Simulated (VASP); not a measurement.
# Tl3Ga (Fm-3m) in VASP: a series of runs

Tl3Ga is run at these levels: r2SCAN; tasks: single point.

Everything below comes from runs of VASP 6.6.1. Logs are shortened: lines on timing, memory, paths and dates and some standing lists are left out, and cuts for length are marked.

## (1) The cell of the first run

The structure is cubic, space group Fm-3m (No. 225). Conventional cell: a = 7.654 Å, b = 7.654 Å, c = 7.654 Å, α = 90.00°, β = 90.00°, γ = 90.00°. Tl (site symmetry -43m) has 10 Tl at 3.31 to 3.83 Å and 4 Ga at 3.31 Å within 4.4 Å. Within 4.4 Å of Tl (site symmetry m-3m) lie 8 Tl at 3.31 Å and 6 Ga at 3.83 Å. Within 4.4 Å of Ga (site symmetry m-3m) lie 14 Tl at 3.31 to 3.83 Å.

## (2) Single point, r2SCAN

POSCAR

```
Tl3Ga
1.0
    0.0000000000      3.8268486439      3.8268486439
    3.8268486439      0.0000000000      3.8268486439
    3.8268486439      3.8268486439      0.0000000000
Tl Ga
3 1
Direct
    0.2500000000      0.2500000000      0.2500000000
    0.7500000000      0.7500000000      0.7500000000
    0.5000000000      0.5000000000      0.5000000000
    0.0000000000      0.0000000000      0.0000000000
```

INCAR.step1

```
PREC = Accurate ; ENCUT = 550
ISMEAR = -1 ; SIGMA = 0.1
LREAL = F ; LASPH = T
NELM = 120 ; NBANDS = 34
GGA = PE ; ALGO = Normal
EDIFF = 1E-5 ; LWAVE = T
LCHARG = F ; GGA_COMPAT = F
```

INCAR.step2

```
PREC = Accurate ; ENCUT = 550
EDIFF = 1E-6 ; ISMEAR = -1
SIGMA = 0.1 ; LREAL = F
LASPH = T ; NELM = 120
ALGO = Normal ; ISIF = 2
LWAVE = F ; LCHARG = F
METAGGA = R2SCAN ; LMIXTAU = T
NBANDS = 34 ; ISTART = 1
GGA_COMPAT = F
```

KPOINTS

```
Automatic mesh
0
Gamma
  5 5 5
```

Potentials or basis: VASP PAW PBE potentials, release 64 (Tl_d, Ga_d).

Launch:

```console
$ cat potpaw_PBE.64/Tl_d/POTCAR potpaw_PBE.64/Ga_d/POTCAR > POTCAR
$ cp INCAR.step1 INCAR
$ mpirun -np 1 vasp_std > vasp.out
$ cp INCAR.step2 INCAR
$ mpirun -np 1 vasp_std > vasp.out
```

OUTCAR:

```text
PREC = Accurate
   ENCUT = 550
   EDIFF = 1E-6
   ISMEAR = -1
   LREAL = F
   LASPH = T
   NELM = 120
   ISIF = 2
   METAGGA = R2SCAN
   ISTART = 1

 ion  position               nearest neighbor table
   1  0.250  0.250  0.250-   4 3.31   4 3.31   4 3.31   3 3.31   4 3.31   3 3.31   3 3.31   3 3.31
                             2 3.83   2 3.83   2 3.83   2 3.83   2 3.83   2 3.83
   2  0.750  0.750  0.750-   3 3.31   3 3.31   3 3.31   3 3.31   4 3.31   4 3.31   4 3.31   4 3.31
                             1 3.83   1 3.83   1 3.83   1 3.83   1 3.83   1 3.83
   3  0.500  0.500  0.500-   1 3.31   1 3.31   1 3.31   1 3.31   2 3.31   2 3.31   2 3.31   2 3.31

   4  0.000  0.000  0.000-   2 3.31   2 3.31   2 3.31   1 3.31   2 3.31   1 3.31   1 3.31   1 3.31

  LATTYP: Found a face centered cubic cell.
 ALAT       =     7.6536972878

  Lattice vectors:

 A1 = (   0.0000000000,   3.8268486439,   3.8268486439)
 A2 = (   3.8268486439,   0.0000000000,   3.8268486439)
 A3 = (   3.8268486439,   3.8268486439,   0.0000000000)

Analysis of symmetry for initial positions (statically):
=====================================================================
 Subroutine PRICEL returns:
 Original cell was already a primitive cell.

 Routine SETGRP: Setting up the symmetry group for a
 face centered cubic supercell.

 Subroutine GETGRP returns: Found 48 space group operations
 (whereof 48 operations were pure point group operations)
 out of a pool of 48 trial point group operations.

The static configuration has the point symmetry O_h .

Analysis of symmetry for dynamics (positions and initial velocities):
=====================================================================
 Subroutine PRICEL returns:
 Original cell was already a primitive cell.

 Routine SETGRP: Setting up the symmetry group for a
 face centered cubic supercell.

 Subroutine GETGRP returns: Found 48 space group operations
 (whereof 48 operations were pure point group operations)
 out of a pool of 48 trial point group operations.

The dynamic configuration has the point symmetry O_h .

 Subroutine INISYM returns: Found 48 space group operations
 (whereof 48 operations are pure point group operations),
 and found     1 'primitive' translations

----------------------------------------------------------------------------------------

                                     Primitive cell

  volume of cell :     112.0866

[... 75 lines left out ...]
   ENCUT  =  550.0 eV  40.42 Ry    6.36 a.u.  10.35 10.35 10.35*2*pi/ulx,y,z
   NELM   =    120;   NELMIN=  2; NELMDL=  0     # of ELM steps
   EDIFF  = 0.1E-05   stopping-criterion for ELM
   LREAL  =      F    real-space projection
   EDIFFG = 0.1E-04   stopping-criterion for IOM
   NSW    =      0    number of steps for IOM
   IBRION =     -1    ionic relax: 0-MD 1-quasi-New 2-CG
   NFREE  =      0    steps in history (QN), initial steepest desc. (CG)
   ISIF   =      2    stress and relaxation
   ISYM   =      2    0-nonsym 1-usesym 2-fastsym
   POTIM  = 0.5000    time-step for ionic-motion
   TEBEG  =    0.0;   TEEND  =   0.0 temperature during run
   PSTRESS=    0.0 pullay stress
   NELECT =      52.0000    total number of electrons
   NUPDOWN=      -1.0000    fix difference up-down
   EMIN   =  10.00;   EMAX   =-10.00  energy-range for DOS
   EFERMI =   0.00;   METHOD = LEGACY
   ISMEAR =    -1;   SIGMA  =   0.10  broadening in eV -4-tet -1-fermi 0-gaus
   EFERMI_NEDOS =   21; number of points for ismear=-14 and -15
   IALGO  =     38    algorithm
   IMIX   =      4    mixing-type and parameters
     AMIX     =   0.40;   BMIX     =  1.00
     AMIX_MAG =   1.60;   BMIX_MAG =  1.00
  volume/ion in A,a.u.               =      28.02       189.10
  Fermi-wavevector in a.u.,A,eV,Ry     =   1.267335  2.394915 21.852824  1.606137
  Thomas-Fermi vector in A             =   2.400488
   LORBIT       =      0    0 simple, 1 ext, 2 COOP (PROOUT), +10 PAW based schemes
   METAGGA = R2SCAN    functional components
   LHFCALC =     F    Hartree Fock is set to
   AEXX    =    0.0000 exact exchange contribution
   IVDW    =     0    specifies the selected vdW correction
   LEPSILON=     F    determine dielectric tensor
   LRPA    =     F    only Hartree local field effects (RPA)
 non-spin polarized calculation
  energy-cutoff  :      550.00
  volume of cell :      112.09
 maximum number of plane-waves:      3296
 NGX is ok and might be reduce to    42
   NGX = 21   NGY = 21   NGZ = 21

 number of electron      51.9999985 magnetization

 Free energy of the ion-electron system (eV)
  ---------------------------------------------------
  ext. energy  EPLUGINS =         0.00000000
  ---------------------------------------------------
  free energy    TOTEN  =      -170.39005257 eV

  energy without entropy =     -170.28003529  energy(sigma->0) =     -170.33504393

 E-fermi :   5.4655     XC(G=0): -10.6921

 val. band max:        5.4237898358   @ k =  -0.4000   0.2000   0.0000
 cond. band min:       5.4716631843   @ k =   0.2000   0.0000   0.0000
 fundamental gap:      0.0478733484
 Fermi energy:         5.4654822710

 k-point     1 :       0.0000    0.0000    0.0000
  band No.  band energies     occupation
      1      -9.6715      2.00000
      2      -9.6715      2.00000
      3      -9.6715      2.00000
      4      -9.6634      2.00000
      5      -9.6634      2.00000
      6      -6.5859      2.00000
[... 359 lines left out ...]
     33      11.9600      0.00000
     34      12.9410      0.00000

------------------------ aborting loop because EDIFF is reached ----------------------------------------

  FORCE on cell =-STRESS in cart. coord.  units (eV):
  Direction    XX          YY          ZZ          XY          YZ          ZX
  --------------------------------------------------------------------------------------
  -------------------------------------------------------------------------------------
  Total        0.0068459      0.0068459      0.0068459      0.0000000     -0.0000000      0.0000000
  in kB        0.0978558      0.0978558      0.0978558      0.0000000     -0.0000000      0.0000000
  external PRESSURE =       0.0978558 kB  Pullay stress =       0.0000000 kB

 VOLUME and BASIS-vectors are now :
 -----------------------------------------------------------------------------
  energy-cutoff  :      550.00
  volume of cell :      112.09
      direct lattice vectors                 reciprocal lattice vectors
     0.000000000  3.826848644  3.826848644    -0.130655808  0.130655808  0.130655808
     3.826848644  0.000000000  3.826848644     0.130655808 -0.130655808  0.130655808
     3.826848644  3.826848644  0.000000000     0.130655808  0.130655808 -0.130655808

 POSITION                                       TOTAL-FORCE (eV/Angst)
 -----------------------------------------------------------------------------------
      1.91342      1.91342      1.91342         0.000000      0.000000      0.000000
      5.74027      5.74027      5.74027        -0.000000     -0.000000     -0.000000
      3.82685      3.82685      3.82685        -0.000000      0.000000      0.000000
      0.00000      0.00000      0.00000        -0.000000      0.000000      0.000000
 -----------------------------------------------------------------------------------
    total drift:                               -0.000000     -0.000000      0.000000

  FREE ENERGIE OF THE ION-ELECTRON SYSTEM (eV)
  ---------------------------------------------------
  free  energy   TOTEN  =      -170.3900525702 eV

  energy  without entropy=     -170.2800352861  energy(sigma->0) =     -170.33504393
```

OUTCAR.step1:

```text
PREC = Accurate
   ENCUT = 550
   ISMEAR = -1
   LREAL = F
   LASPH = T
[... 583 lines left out ...]
      1.91342      1.91342      1.91342        -0.000000     -0.000000      0.000000
      5.74027      5.74027      5.74027         0.000000      0.000000     -0.000000
      3.82685      3.82685      3.82685        -0.000000      0.000000      0.000000
      0.00000      0.00000      0.00000        -0.000000      0.000000      0.000000
 -----------------------------------------------------------------------------------
    total drift:                               -0.000000     -0.000000      0.000000

  FREE ENERGIE OF THE ION-ELECTRON SYSTEM (eV)
  ---------------------------------------------------
  free  energy   TOTEN  =        -9.1924736107 eV

  energy  without entropy=       -9.0791006620  energy(sigma->0) =       -9.13578714
```

Run time: 1.7 min. Hardware: 1 thread of Intel Xeon 6975P-C (Granite Rapids), shared host; peak memory 0.29 GiB.

Results:

| Property | Result |
| --- | --- |
| Free energy | -170.3901 eV |
| Pressure | 0.0 GPa |
| Band gap on the k mesh | zero (bands 26 and 27 overlap by 1.08 eV) |

Caveat: the PAW data sets were made with another functional, which shifts forces and pressure a little; spin-orbit coupling is left out, which moves the levels of the heavy elements.

## (3) Single point, r2SCAN

This run uses another cell than the first one, of 29.15 Å³/atom.

POSCAR

```
Tl3Ga
1.0
    0.0000000000      3.8773910000      3.8773910000
    3.8773910000      0.0000000000      3.8773910000
    3.8773910000      3.8773910000      0.0000000000
Tl Ga
3 1
Direct
    0.2500000000      0.2500000000      0.2500000000
    0.7500000000      0.7500000000      0.7500000000
    0.5000000000      0.5000000000      0.5000000000
    0.0000000000      0.0000000000      0.0000000000
```

INCAR.step1

```
SYSTEM = Tl3Ga
  PREC = Accurate
  ENCUT = 550
  ISMEAR = -1
  SIGMA = 0.1
  LREAL = .False.
  LASPH = .True.
  NELM = 120
  NBANDS = 34
  GGA = PE
  ALGO = Normal
  EDIFF = 1E-5
  LWAVE = .True.
  LCHARG = .False.
  GGA_COMPAT = .False.
```

INCAR.step2

```
SYSTEM = Tl3Ga
  PREC = Accurate
  ENCUT = 550
  EDIFF = 1E-6
  ISMEAR = -1
  SIGMA = 0.1
  LREAL = .False.
  LASPH = .True.
  NELM = 120
  ALGO = Normal
  ISIF = 2
  LWAVE = .False.
  LCHARG = .False.
  METAGGA = R2SCAN
  LMIXTAU = .True.
  NBANDS = 34
  ISTART = 1
  GGA_COMPAT = .False.
```

KPOINTS

```
Automatic mesh
0
Gamma
  5 5 5
  0 0 0
```

Potentials or basis: VASP PAW PBE potentials, release 64 (Tl_d, Ga_d).

Launch:

```console
$ cat potpaw_PBE.64/Tl_d/POTCAR potpaw_PBE.64/Ga_d/POTCAR > POTCAR
$ cp INCAR.step1 INCAR
$ mpirun -np 1 vasp_std > vasp.out
$ cp INCAR.step2 INCAR
$ mpirun -np 1 vasp_std > vasp.out
```

OUTCAR:

```text
SYSTEM = Tl3Ga
   PREC = Accurate
   ENCUT = 550
   EDIFF = 1E-6
   ISMEAR = -1
   LREAL = .False.
   LASPH = .True.
   NELM = 120
   ISIF = 2
   METAGGA = R2SCAN
   ISTART = 1

 ion  position               nearest neighbor table
   1  0.250  0.250  0.250-   3 3.36   4 3.36   4 3.36   4 3.36   4 3.36   3 3.36   3 3.36   3 3.36
                             2 3.88   2 3.88   2 3.88   2 3.88   2 3.88   2 3.88
   2  0.750  0.750  0.750-   3 3.36   4 3.36   3 3.36   3 3.36   3 3.36   4 3.36   4 3.36   4 3.36
                             1 3.88   1 3.88   1 3.88   1 3.88   1 3.88   1 3.88
   3  0.500  0.500  0.500-   1 3.36   2 3.36   1 3.36   1 3.36   1 3.36   2 3.36   2 3.36   2 3.36

   4  0.000  0.000  0.000-   1 3.36   2 3.36   2 3.36   2 3.36   2 3.36   1 3.36   1 3.36   1 3.36

  LATTYP: Found a face centered cubic cell.
 ALAT       =     7.7547820000

  Lattice vectors:

 A1 = (   0.0000000000,   3.8773910000,   3.8773910000)
 A2 = (   3.8773910000,   0.0000000000,   3.8773910000)
 A3 = (   3.8773910000,   3.8773910000,   0.0000000000)

Analysis of symmetry for initial positions (statically):
=====================================================================
 Subroutine PRICEL returns:
 Original cell was already a primitive cell.

 Routine SETGRP: Setting up the symmetry group for a
 face centered cubic supercell.

 Subroutine GETGRP returns: Found 48 space group operations
 (whereof 48 operations were pure point group operations)
 out of a pool of 48 trial point group operations.

The static configuration has the point symmetry O_h .

Analysis of symmetry for dynamics (positions and initial velocities):
=====================================================================
 Subroutine PRICEL returns:
 Original cell was already a primitive cell.

 Routine SETGRP: Setting up the symmetry group for a
 face centered cubic supercell.

[... 109 lines left out ...]
   EFERMI_NEDOS =   21; number of points for ismear=-14 and -15
   IALGO  =     38    algorithm
   IMIX   =      4    mixing-type and parameters
     AMIX     =   0.40;   BMIX     =  1.00
     AMIX_MAG =   1.60;   BMIX_MAG =  1.00
  volume/ion in A,a.u.               =      29.15       196.69
  Fermi-wavevector in a.u.,A,eV,Ry     =   1.250815  2.363697 21.286828  1.564538
  Thomas-Fermi vector in A             =   2.384791
   LORBIT       =      0    0 simple, 1 ext, 2 COOP (PROOUT), +10 PAW based schemes
   METAGGA = R2SCAN    functional components
   LHFCALC =     F    Hartree Fock is set to
   AEXX    =    0.0000 exact exchange contribution
   IVDW    =     0    specifies the selected vdW correction
   LEPSILON=     F    determine dielectric tensor
   LRPA    =     F    only Hartree local field effects (RPA)
 non-spin polarized calculation
  energy-cutoff  :      550.00
  volume of cell :      116.59
 maximum number of plane-waves:      3479
 NGX is ok and might be reduce to    42
   NGX = 21   NGY = 21   NGZ = 21

 number of electron      52.0000007 magnetization

 Free energy of the ion-electron system (eV)
  ---------------------------------------------------
  ext. energy  EPLUGINS =         0.00000000
  ---------------------------------------------------
  free energy    TOTEN  =      -170.37552025 eV

  energy without entropy =     -170.26353562  energy(sigma->0) =     -170.31952794

 E-fermi :   5.1152     XC(G=0): -10.4755

 val. band max:        5.0548460678   @ k =  -0.4000   0.2000   0.0000
 cond. band min:       5.1510291057   @ k =   0.2000   0.0000   0.0000
 fundamental gap:      0.0961830380
 Fermi energy:         5.1152104801

 k-point     1 :       0.0000    0.0000    0.0000
  band No.  band energies     occupation
      1     -10.0346      2.00000
      2     -10.0346      2.00000
      3     -10.0346      2.00000
      4     -10.0273      2.00000
      5     -10.0273      2.00000
      6      -6.8917      2.00000
[... 359 lines left out ...]
     33      11.3927      0.00000
     34      12.3794      0.00000

------------------------ aborting loop because EDIFF is reached ----------------------------------------

  FORCE on cell =-STRESS in cart. coord.  units (eV):
  Direction    XX          YY          ZZ          XY          YZ          ZX
  --------------------------------------------------------------------------------------
  -------------------------------------------------------------------------------------
  Total       -0.8225273     -0.8225273     -0.8225273     -0.0000000      0.0000000      0.0000000
  in kB      -11.3034791    -11.3034791    -11.3034791     -0.0000000      0.0000000      0.0000000
  external PRESSURE =     -11.3034791 kB  Pullay stress =       0.0000000 kB

 VOLUME and BASIS-vectors are now :
 -----------------------------------------------------------------------------
  energy-cutoff  :      550.00
  volume of cell :      116.59
      direct lattice vectors                 reciprocal lattice vectors
     0.000000000  3.877391000  3.877391000    -0.128952690  0.128952690  0.128952690
     3.877391000  0.000000000  3.877391000     0.128952690 -0.128952690  0.128952690
     3.877391000  3.877391000  0.000000000     0.128952690  0.128952690 -0.128952690

 POSITION                                       TOTAL-FORCE (eV/Angst)
 -----------------------------------------------------------------------------------
      1.93870      1.93870      1.93870         0.000000      0.000000      0.000000
      5.81609      5.81609      5.81609        -0.000000     -0.000000     -0.000000
      3.87739      3.87739      3.87739         0.000000      0.000000     -0.000000
      0.00000      0.00000      0.00000         0.000000      0.000000     -0.000000
 -----------------------------------------------------------------------------------
    total drift:                               -0.000000     -0.000000      0.000000

  FREE ENERGIE OF THE ION-ELECTRON SYSTEM (eV)
  ---------------------------------------------------
  free  energy   TOTEN  =      -170.3755202544 eV

  energy  without entropy=     -170.2635356161  energy(sigma->0) =     -170.31952794
```

OSZICAR.step1:

```text
N       E                     dE             d eps       ncg     rms          rms(c)
DAV:   1     0.388326030215E+03    0.38833E+03   -0.27246E+04   740   0.189E+03
DAV:   2     0.229919567344E+02   -0.36533E+03   -0.35216E+03   696   0.448E+02
DAV:   3    -0.828684336091E+01   -0.31279E+02   -0.30560E+02   784   0.110E+02
DAV:   4    -0.927849346635E+01   -0.99165E+00   -0.98520E+00   728   0.183E+01
DAV:   5    -0.929614431876E+01   -0.17651E-01   -0.17648E-01   836   0.267E+00    0.335E+00
DAV:   6    -0.922390853135E+01    0.72236E-01   -0.15297E-01   760   0.251E+00    0.238E+00
DAV:   7    -0.921182493189E+01    0.12084E-01   -0.52841E-02   772   0.142E+00    0.943E-01
DAV:   8    -0.921102805749E+01    0.79687E-03   -0.36897E-03   708   0.409E-01    0.610E-02
DAV:   9    -0.921103545812E+01   -0.74006E-05   -0.11182E-04   820   0.702E-02    0.184E-02
DAV:  10    -0.921104456969E+01   -0.91116E-05   -0.14637E-05   512   0.265E-02
   1 F= -.92110446E+01 E0= -.91532063E+01  d E =-.115677E+00
```

Wall time 92 s (1 thread of Intel Xeon 6975P-C (Granite Rapids), shared host); peak memory 0.3 GiB.

Results:

```yaml
Free_energy: -170.3755 eV
Pressure: -1.1 GPa
Band_gap_on_the_k_mesh: zero (bands 26 and 27 overlap by 1.09 eV)
```

Levels at points of the mesh, in eV from the Fermi level:
| k point | band 22 | band 23 | band 24 | band 25 | band 26 | band 27 | band 28 | band 29 | band 30 | band 31 |
| --- | --- | --- | --- | --- | --- | --- | --- | --- | --- | --- |
| (0.00, 0.00, 0.00) | -4.13 | -3.99 | -1.52 | 0.87 | 0.87 | 0.87 | 0.93 | 0.93 | 0.93 | 1.73 |

Caveat: the PAW data sets were made with another functional, which shifts forces and pressure a little; spin-orbit coupling is left out, which moves the levels of the heavy elements.
